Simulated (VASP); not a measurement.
Here is a VASP 6.6.1 calculation.

The input INCAR:

```
SYSTEM = MgTi2
ALGO     = Normal         ! electronic algorithm
EDIFF    = 1E-7           ! SCF threshold, eV
ENCUT    = 520            ! plane-wave cutoff, eV
GGA      = PS             ! functional
ISIF     = 2              ! what is computed and relaxed
ISMEAR   = 1              ! smearing method
LASPH    = .TRUE.         ! aspherical terms in the spheres
LCHARG   = .FALSE.        ! write CHGCAR
LREAL    = .FALSE.        ! projectors in reciprocal space
LWAVE    = .FALSE.        ! write WAVECAR
NBANDS   = 35             ! bands
NELM     = 60             ! most SCF steps
PREC     = Accurate       ! precision mode
SIGMA    = 0.05           ! smearing width, eV
```

Contents of KPOINTS:

```
k-points
0
G
  5 5 5
  0 0 0
```

Contents of POSCAR:

```
MgTi2
1.0
    5.0868987631      0.0000000000      0.0000000000
   -2.5434493816      4.4053835554      0.0000000000
    0.0000000000      0.0000000000      4.8375918810
Mg Ti
2 4
Direct
    0.6666666667      0.3333333333      0.0000000000
    0.3333333333      0.6666666667      0.0000000000
    0.0000000000      0.3151640898      0.5000000000
    0.3151640898      0.0000000000      0.5000000000
    0.6848359102      0.6848359102      0.5000000000
    0.0000000000      0.0000000000      0.0000000000
```

Potentials or basis: VASP PAW PBE potentials, release 64 (Mg, Ti_sv).

Command:

```sh
$ cat potpaw_PBE.64/Mg/POTCAR potpaw_PBE.64/Ti_sv/POTCAR > POTCAR
$ mpirun -np 1 vasp_std > vasp.out
```

(1) What does it give for the pressure?

(2) What does it give for the largest force?

## Answers

(1) -0.1 GPa.

(2) 0.022 eV/Å.

Caveat: the PAW data sets were made with another functional, which shifts forces and pressure a little.

The PBEsol single point behind this (6 atoms in its input) needed 2.6 min on one MPI rank of Intel Xeon 8259CL. The host was shared with other jobs.
